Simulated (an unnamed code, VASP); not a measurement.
## Mg17Zn15O32 (Zn0.46Mg0.54O, cubic rock salt): VASP beside the unnamed code

Wanted: the spread between two codes on one cell, functional and k mesh. The cell is invented: As first built, before any earlier steps moved the atoms or strained the cell (in the runner's words): 2x2x2 conventional cells of the MgO type (64 atoms: 32 O, 17 Mg, 15 Zn); Mg/Zn share their sites, the best of 600 random draws by like-pair counts in two shells; start lattice by linear mixing of the end members' cells; atoms moved at random by 0.02 A. It may not be a known or stable phase. Of the first pair: The structure shown is the start of the unnamed-code relaxation below; VASP solves that cell, so the two are compared at the walk's first step.

Program: the unnamed code. Level of theory: plane waves, with VASP 6.6.1 beside it; r2SCAN. Results are calculated unless marked as measured.

### 1. The structure

The cell holds 64 atoms: 32 O, 17 Mg and 15 Zn. Cell: a = 8.480 Å, b = 8.478 Å, c = 8.478 Å, α = 90.0°, β = 90.0°, γ = 90.0°. It derives from MgO (MgO type, space group 225), repeated 2×2×2. As first built, before any earlier steps moved the atoms or strained the cell (in the runner's words): 2x2x2 conventional cells of the MgO type (64 atoms: 32 O, 17 Mg, 15 Zn); Mg/Zn share their sites, the best of 600 random draws by like-pair counts in two shells; start lattice by linear mixing of the end members' cells; atoms moved at random by 0.02 A.

### 2. The unnamed code: relaxation, r2SCAN

The unnamed code runs on its default PAW (the set named soft_2) files.

The two programs are compared at the cell with which this relaxation starts, whose forces are those of its first step.

The input, input.yaml:

```yaml
crystal:
  lattice:
    - [8.47997, 0.00117, 0.00261]
    - [0.00117, 8.47754, 0.00094]
    - [0.00261, 0.00094, 8.47762]
  atoms:
    - { symbol: O, position: [0.2527, 0.99743, 0.99822] }
    - { symbol: O, position: [0.25013, 0.2497, 0.24963] }
    - { symbol: O, position: [0.00047, 0.99779, 0.25208] }
    - { symbol: O, position: [0.99832, 0.24965, 0.99821] }
    - { symbol: O, position: [0.25057, 0.99747, 0.50198] }
    - { symbol: O, position: [0.25015, 0.24814, 0.7505] }
    - { symbol: O, position: [0.00276, 6.0e-05, 0.74702] }
    - { symbol: O, position: [0.99784, 0.24967, 0.50241] }
    - { symbol: O, position: [0.25079, 0.50124, 0.99972] }
    - { symbol: O, position: [0.24773, 0.74952, 0.2492] }
    - { symbol: O, position: [0.00036, 0.50165, 0.25198] }
    - { symbol: O, position: [0.00023, 0.74985, 4.0e-05] }
    - { symbol: O, position: [0.25067, 0.50169, 0.49931] }
    - { symbol: O, position: [0.25002, 0.75238, 0.75051] }
    - { symbol: O, position: [0.99811, 0.50002, 0.7467] }
    - { symbol: O, position: [0.00303, 0.74974, 0.49957] }
    - { symbol: O, position: [0.74788, 0.99997, 0.00047] }
    - { symbol: O, position: [0.75068, 0.25006, 0.24964] }
    - { symbol: O, position: [0.49999, 0.99983, 0.25042] }
    - { symbol: O, position: [0.503, 0.24758, 0.99789] }
    - { symbol: O, position: [0.75011, 0.00185, 0.49972] }
    - { symbol: O, position: [0.75061, 0.25278, 0.7508] }
    - { symbol: O, position: [0.49748, 0.00028, 0.74959] }
    - { symbol: O, position: [0.50301, 0.24974, 0.50228] }
    - { symbol: O, position: [0.75011, 0.4999, 0.99814] }
    - { symbol: O, position: [0.75242, 0.74953, 0.24782] }
    - { symbol: O, position: [0.5003, 0.49989, 0.25136] }
    - { symbol: O, position: [0.50035, 0.75258, 0.99761] }
    - { symbol: O, position: [0.75025, 0.49736, 0.50183] }
    - { symbol: O, position: [0.75061, 0.74752, 0.75314] }
    - { symbol: O, position: [0.50263, 0.50003, 0.74665] }
    - { symbol: O, position: [0.49802, 0.74984, 0.50207] }
    - { symbol: Mg, position: [9.0e-05, 0.00017, 0.49928] }
    - { symbol: Mg, position: [0.00088, 0.25013, 0.75069] }
    - { symbol: Mg, position: [0.25017, 0.00025, 0.75031] }
    - { symbol: Mg, position: [0.99988, 0.7497, 0.24955] }
    - { symbol: Mg, position: [0.25056, 0.74902, 0.00056] }
    - { symbol: Mg, position: [0.00082, 0.49914, 0.49903] }
    - { symbol: Mg, position: [4.0e-05, 0.7501, 0.75003] }
    - { symbol: Mg, position: [0.25058, 0.74968, 0.49913] }
    - { symbol: Mg, position: [0.50007, 0.00036, 0.00113] }
    - { symbol: Mg, position: [0.75082, 0.24998, 0.00132] }
    - { symbol: Mg, position: [0.50058, 0.99984, 0.49897] }
    - { symbol: Mg, position: [0.49982, 0.25051, 0.75033] }
    - { symbol: Mg, position: [0.7504, 0.24968, 0.49918] }
    - { symbol: Mg, position: [0.75002, 0.74996, 0.00078] }
    - { symbol: Mg, position: [0.50017, 0.49967, 0.49849] }
    - { symbol: Mg, position: [0.50058, 0.74999, 0.74989] }
    - { symbol: Mg, position: [0.75037, 0.49993, 0.75004] }
    - { symbol: Zn, position: [0.00053, 0.99953, 0.99953] }
    - { symbol: Zn, position: [0.00056, 0.24975, 0.25002] }
    - { symbol: Zn, position: [0.24998, 0.99944, 0.24999] }
    - { symbol: Zn, position: [0.25061, 0.2496, 1.0] }
    - { symbol: Zn, position: [0.25051, 0.24926, 0.50029] }
    - { symbol: Zn, position: [0.00017, 0.49993, 0.99939] }
    - { symbol: Zn, position: [0.25013, 0.49966, 0.24957] }
    - { symbol: Zn, position: [0.25035, 0.50079, 0.74928] }
    - { symbol: Zn, position: [0.5003, 0.24994, 0.24993] }
    - { symbol: Zn, position: [0.75046, 0.99971, 0.24995] }
    - { symbol: Zn, position: [0.74965, 0.00092, 0.75027] }
    - { symbol: Zn, position: [0.50073, 0.49986, 0.9992] }
    - { symbol: Zn, position: [0.50022, 0.74979, 0.24975] }
    - { symbol: Zn, position: [0.75051, 0.49984, 0.25006] }
    - { symbol: Zn, position: [0.75076, 0.74935, 0.50058] }
kpoints:
  mp_grid: { grid: [2, 2, 2], shift: [0.5, 0.5, 0.5] }
hamiltonian:
  xc: r2scan
scf:
  occupations: { method: fixed }
output:
  forces: true
  stress: true
relax:
  f_tol: 0.02
  max_steps: 45
  cell: { stress_tol: 0.1 }
```

On the command line:

```console
$ dft run input.yaml --threads 8 --pin off --max-ram 15360MiB --backend cpu --events-out ev --progress --plain --runs-dir out
```

Numbers of over 12 decimals in the logs are rounded to 6 here.

The log of the run:

```text
The last accepted step is kept in <dir> (removed where the run ends without a failure and the disk answers)
Engine: dft, x86_64-unknown-linux-gnu
Pseudopotentials: kind: paw
Pseudopotential: O, paw, valence charge 6, recommended cutoff 500 eV (meta_gga), O.paw
Pseudopotential: Mg, paw, valence charge 10, recommended cutoff 500 eV (meta_gga), Mg.paw
Pseudopotential: Zn, paw, valence charge 12, recommended cutoff 500 eV (meta_gga), Zn.paw
Functional definition: r2SCAN
  parameter k0 = 0.174
  parameter k1 = 0.065
  parameter a1 = 4.9479
  exchange = r2scan_x(k0 = k0, k1 = k1, a1 = a1)
  correlation = r2scan_c
Crystal: 64 atoms, lattice volume = 609.450 Å³
Basis set: ecut = 500 eV, 15515 PW (Γ), exchange–correlation on 256×256×256 points (64 copies of the dense FFT grid, shifted against one another)
Bands: 335, of which v1, the nominal top of the filled ones, is band 271 counted from 1 (270 counted from 0)
Symmetry: 1 space group operations
Space group: P1 (ITA 1), of the structure as read, at distance tolerance 8.5e-5 Å
k-points: 4 of 8 (time reversal used)
Non-local potential: O, projectors of the file, l = 0: 2, l = 1: 2, l = 2: 1
Non-local potential: Mg, projectors of the file, l = 0: 3, l = 1: 2, l = 2: 1
Non-local potential: Zn, projectors of the file, l = 0: 2, l = 1: 2, l = 2: 3, l = 3: 1
PAW form: soft (Blöchl's): semilocal exchange-correlation on the pseudo side does not see the compensation charge
PAW frozen core: O, regenerated for the run's functional (the file was generated under x = pbe(κ = 0.804, μ = 0.219515), c = pbe(β = 0.066725))
PAW frozen core: Mg, regenerated for the run's functional (the file was generated under x = pbe(κ = 0.804, μ = 0.219515), c = pbe(β = 0.066725))
PAW frozen core: Zn, regenerated for the run's functional (the file was generated under x = pbe(κ = 0.804, μ = 0.219515), c = pbe(β = 0.066725))
PAW one-centre angular grid: O, 302 points (default); XC on 160 Gauss nodes
PAW one-centre angular grid: Mg, 302 points (default); XC on 224 Gauss nodes
PAW one-centre angular grid: Zn, 590 points (default); XC on 261 of its mesh's 2673 points in the sphere
Initial density: superposition of atomic densities (neutral atoms: chi_scale 0, normalization atom), corrected by the library's trained network
Initial wavefunctions: pseudopotential atomic-orbital guess
Functional: x = r2scan, c = r2scan; τ floored in thin density (d = 2e-4 eV/Å³)
SCF iter   1: F=—  HF=-100891.162280 eV  |F-HF|=—  |Δ(HF+E_count)|=         —  Δρ=1.74e-2  dr2=8.98e-1  dr2_τ=1.89e0  ethr=1.77e-3  ⟨swp⟩=5.0  Hψ=4181  notcnv=0  defer=242
preconditioner: auto → Resta (q_TF=auto, 2.675 Å⁻¹)  ε∞=4.7  [insulator: Δε(μ)=4.139 eV  Ē_g=15.795 eV  n_scr=202 (ndim 8)  ℏωp=30.3 eV  f_vac=0.000  ε∞_Penn≈4.7]
SCF iter   2: F=—  HF=-100892.687101 eV  |F-HF|=—  |Δ(HF+E_count)|=    1.52e0  Δρ=6.00e-3  dr2=1.66e-1  dr2_τ=8.31e-3  ethr=1.66e-4  ⟨swp⟩=2.0  Hψ=2274  notcnv=0  defer=242
SCF iter   3: F=—  HF=-100892.660326 eV  |F-HF|=—  |Δ(HF+E_count)|=   2.68e-2  Δρ=4.42e-3  dr2=5.66e-2  dr2_τ=3.73e-3  ethr=3.07e-5  ⟨swp⟩=2.0  Hψ=1792  notcnv=0  defer=248
SCF iter   4: F=—  HF=-100892.651607 eV  |F-HF|=—  |Δ(HF+E_count)|=   8.72e-3  Δρ=6.57e-4  dr2=1.48e-3  dr2_τ=2.98e-4  ethr=1.04e-5  ⟨swp⟩=2.0  Hψ=1699  notcnv=0  defer=248
SCF iter   5: F=—  HF=-100892.651985 eV  |F-HF|=—  |Δ(HF+E_count)|=   3.78e-4  Δρ=2.04e-4  dr2=1.41e-4  dr2_τ=1.37e-5  ethr=2.74e-7  ⟨swp⟩=2.0  Hψ=1890  notcnv=0  defer=240
SCF iter   6: F=—  HF=-100892.652125 eV  |F-HF|=—  |Δ(HF+E_count)|=   1.40e-4  Δρ=9.55e-5  dr2=3.36e-5  dr2_τ=4.50e-6  ethr=2.60e-8  ⟨swp⟩=2.0  Hψ=2184  notcnv=0  defer=240
SCF iter   7: F=—  HF=-100892.653217 eV  |F-HF|=—  |Δ(HF+E_count)|=   1.09e-3  Δρ=2.31e-5  dr2=1.90e-6  dr2_τ=1.15e-7  ethr=6.20e-9  ⟨swp⟩=2.0  Hψ=1912  notcnv=0  defer=240
SCF iter   8: F=—  HF=-100892.653218 eV  |F-HF|=—  |Δ(HF+E_count)|=   7.53e-7  Δρ=9.20e-6  dr2=3.73e-7  dr2_τ=3.88e-8  ethr=3.50e-10  ⟨swp⟩=2.0  Hψ=1788  notcnv=0  defer=240
SCF iter   9: F=-100892.653218 eV  HF=-100892.653218 eV  |F-HF|=1.03e-8  |Δ(HF+E_count)|=   1.36e-7  Δρ=3.71e-6  dr2=5.98e-8  dr2_τ=6.24e-9  ethr=1.85e-11  ⟨swp⟩=5.0  Hψ=4656  notcnv=0
SCF 1 converged in 9 iterations: F = -100892.653218 eV  dr2 = 5.98e-8
  greatest PAW one-centre occupation: 1.000 electrons in one spin orbital (limit 2), on the Mg atom at site 48 (counted from 0), in its partial waves of l = 0
relax step   1: F+E_penalty+E_count = -100892.65321800 eV  Δ(F+E_penalty+E_count) = +0.000e0 eV  max|allowed force component| = 5.482e-2 eV/Å  Δτ_max = 0.0000 Å  P = -0.417 GPa  Ω = 609.450 Å³  (9 SCF iters, dr2 threshold 1.00e-7 eV, accepted)
Crystal: 64 atoms, lattice volume = 608.726 Å³
Initial density: handed on by an earlier stage of this run
Initial wavefunctions: those handed on with the density
[...]
atom  12  O      0.00038183     0.00245221    -0.00123496
  atom  13  O      0.00123931    -0.00084515     0.00255136
  atom  14  O     -0.00020080    -0.00129063     0.00237963
  atom  15  O      0.00069176     0.00041385    -0.00342592
  atom  16  O     -0.00513538    -0.00017603     0.00196129
  atom  17  O     -0.00118702    -0.00031900    -0.00331978
  atom  18  O      0.00461264     0.00352572     0.00032298
  atom  19  O     -0.00394282    -0.00002206     0.00082028
  atom  20  O     -0.00073575     0.00051605    -0.00220232
  atom  21  O     -0.00076009    -0.00076275     0.00405816
  atom  22  O      0.00042172     0.00018577     0.00457130
  atom  23  O      0.00095384     0.00129611    -0.00341407
  atom  24  O     -0.00070332    -0.00139908     0.00223001
  atom  25  O     -0.00381226    -0.00178265    -0.00313135
  atom  26  O      0.00163925    -0.00284593    -0.00346950
  atom  27  O      0.00114869     0.00128990     0.00575705
  atom  28  O      0.00132952    -0.00316871    -0.00069343
  atom  29  O      0.00047770     0.00147496     0.00022735
  atom  30  O     -0.00035887     0.00264609     0.00194108
  atom  31  O     -0.00327953     0.00178605    -0.00245472
  atom  32  O      0.00451172     0.00129285    -0.00000435
  atom  33  Mg     0.00174304    -0.00149154     0.00051289
  atom  34  Mg    -0.00113561     0.00028726    -0.00303637
  atom  35  Mg    -0.00260222     0.00144265    -0.00095642
[...]
atom  57  Zn    -0.00071503    -0.00103928    -0.00193750
  atom  58  Zn     0.00604722    -0.00240215     0.00271840
  atom  59  Zn    -0.00121221    -0.00035084     0.00118406
  atom  60  Zn     0.00319356    -0.00526045    -0.00112341
  atom  61  Zn     0.00125433     0.00252503    -0.00742150
  atom  62  Zn    -0.00222670     0.00248350    -0.00024234
  atom  63  Zn     0.00095842     0.00025901     0.00098132
  atom  64  Zn    -0.00107438     0.00002522     0.00337402
  max |Σ_I F_I| component: 2.14e-3 eV/Å
--- Stress (GPa, compression-positive) ---
        0.024074      -0.013385      -0.026462
       -0.013386       0.028652      -0.017502
       -0.026462      -0.017502       0.058105
  P = ⅓ Tr σ = 0.0369 GPa (0.369 kbar)
--- Relaxed structure (3 steps of the walk, 3 accepted, 1 SCFs on fresh bases) ---
  F+E_penalty+E_count = -100892.65792408 eV   max|allowed force component| = 8.509e-3 eV/Å   (the final SCF, on the basis selected at the relaxed cell)
  cell:  # Å, volume = 607.8184 Å³
    - [8.472206, 0.00109218, 0.00255987]
    - [0.00109208, 8.469902, 0.00125397]
    - [0.0025597, 0.00125392, 8.470304]
  atoms:
    - { symbol: O, position: [0.253024, 0.997223, 0.997851] }
    - { symbol: O, position: [0.250031, 0.249755, 0.249487] }
    - { symbol: O, position: [0.000561447, 0.997491, 0.252596] }
    - { symbol: O, position: [0.997850, 0.249624, 0.997712] }
    - { symbol: O, position: [0.250633, 0.997337, 0.502205] }
    - { symbol: O, position: [0.250139, 0.247780, 0.750457] }
    - { symbol: O, position: [0.00299661, -7.797495064475172e-5, 0.746804] }
    - { symbol: O, position: [0.997597, 0.249718, 0.502595] }
    - { symbol: O, position: [0.250829, 0.501838, 0.999773] }
    - { symbol: O, position: [0.247517, 0.749654, 0.249146] }
    - { symbol: O, position: [0.000340489, 0.502034, 0.252629] }
    - { symbol: O, position: [0.000265523, 0.749946, -8.393705474393595e-5] }
    - { symbol: O, position: [0.250630, 0.502047, 0.499559] }
    - { symbol: O, position: [0.249984, 0.752409, 0.750538] }
    - { symbol: O, position: [0.997960, 0.499989, 0.746551] }
    - { symbol: O, position: [0.00305685, 0.749810, 0.499760] }
    - { symbol: O, position: [0.747619, 0.999941, 0.000267376] }
    - { symbol: O, position: [0.750714, 0.250134, 0.249417] }
    - { symbol: O, position: [0.499979, 0.999778, 0.250527] }
    - { symbol: O, position: [0.503243, 0.247252, 0.997447] }
    - { symbol: O, position: [0.750037, 0.00213547, 0.499753] }
    - { symbol: O, position: [0.750591, 0.252779, 0.750679] }
    - { symbol: O, position: [0.497441, 0.000135277, 0.749450] }
    - { symbol: O, position: [0.503142, 0.249687, 0.502559] }
    - { symbol: O, position: [0.750021, 0.499858, 0.997799] }
    - { symbol: O, position: [0.752856, 0.749497, 0.247264] }
    - { symbol: O, position: [0.500341, 0.499914, 0.252140] }
    - { symbol: O, position: [0.500385, 0.752732, 0.997363] }
    - { symbol: O, position: [0.750188, 0.497258, 0.502113] }
    - { symbol: O, position: [0.750688, 0.747241, 0.753200] }
    - { symbol: O, position: [0.502801, 0.499911, 0.746593] }
    - { symbol: O, position: [0.497855, 0.749920, 0.502383] }
    - { symbol: Mg, position: [0.000197781, 7.76826755529928e-5, 0.499612] }
    - { symbol: Mg, position: [0.000617076, 0.250026, 0.750349] }
    - { symbol: Mg, position: [0.250329, -5.468630746435525e-5, 0.750149] }
    - { symbol: Mg, position: [1.000064, 0.749737, 0.249710] }
    - { symbol: Mg, position: [0.250567, 0.749415, 0.000296991] }
    - { symbol: Mg, position: [0.000640909, 0.499362, 0.499444] }
    - { symbol: Mg, position: [0.000160884, 0.750035, 0.749922] }
    - { symbol: Mg, position: [0.250435, 0.749850, 0.499386] }
    - { symbol: Mg, position: [0.500119, 0.000181748, 0.000683036] }
    - { symbol: Mg, position: [0.750606, 0.249936, 0.000741378] }
    - { symbol: Mg, position: [0.500460, 0.999837, 0.499373] }
    - { symbol: Mg, position: [0.500073, 0.250244, 0.750149] }
    - { symbol: Mg, position: [0.750344, 0.249831, 0.499435] }
    - { symbol: Mg, position: [0.750072, 0.749941, 0.00035751] }
    - { symbol: Mg, position: [0.500244, 0.499700, 0.499129] }
    - { symbol: Mg, position: [0.500507, 0.749982, 0.749905] }
    - { symbol: Mg, position: [0.750376, 0.499757, 0.749924] }
    - { symbol: Zn, position: [0.000563016, 0.999517, 0.999513] }
    - { symbol: Zn, position: [0.00043168, 0.249793, 0.250033] }
    - { symbol: Zn, position: [0.250012, 0.999398, 0.249982] }
    - { symbol: Zn, position: [0.250597, 0.249604, 0.999778] }
    - { symbol: Zn, position: [0.250456, 0.249301, 0.500328] }
    - { symbol: Zn, position: [8.304971372108242e-5, 0.500022, 0.999475] }
    - { symbol: Zn, position: [0.250095, 0.499897, 0.249794] }
    - { symbol: Zn, position: [0.250360, 0.500754, 0.749361] }
    - { symbol: Zn, position: [0.500359, 0.249903, 0.249919] }
    - { symbol: Zn, position: [0.750521, 0.999703, 0.249871] }
    - { symbol: Zn, position: [0.749699, 0.000813835, 0.750182] }
    - { symbol: Zn, position: [0.500769, 0.499852, 0.999302] }
    - { symbol: Zn, position: [0.500263, 0.749802, 0.249788] }
    - { symbol: Zn, position: [0.750564, 0.499886, 0.250114] }
    - { symbol: Zn, position: [0.750752, 0.749367, 0.500489] }
```

Wall time 3.4 min (8 threads of Intel Xeon at 2.70GHz, shared host); peak memory 5.3 GiB.

(Continued in part 2 of 2.)

[Lines on the potential files, build, host, timing and source positions are cut from VASP's logs without a mark.]

[Logs are printed without paths, hosts, clocks, repeated set-up lines and the standing remarks that a program may print on its own settings, such as how far it seeks lower states.]

[Hosts, paths, dates, database ids (printed as entryN), source tags and the programs' standing remarks are cut or masked in the printed files.]

[VASP runs that did not converge can be left out without a line of their own.]
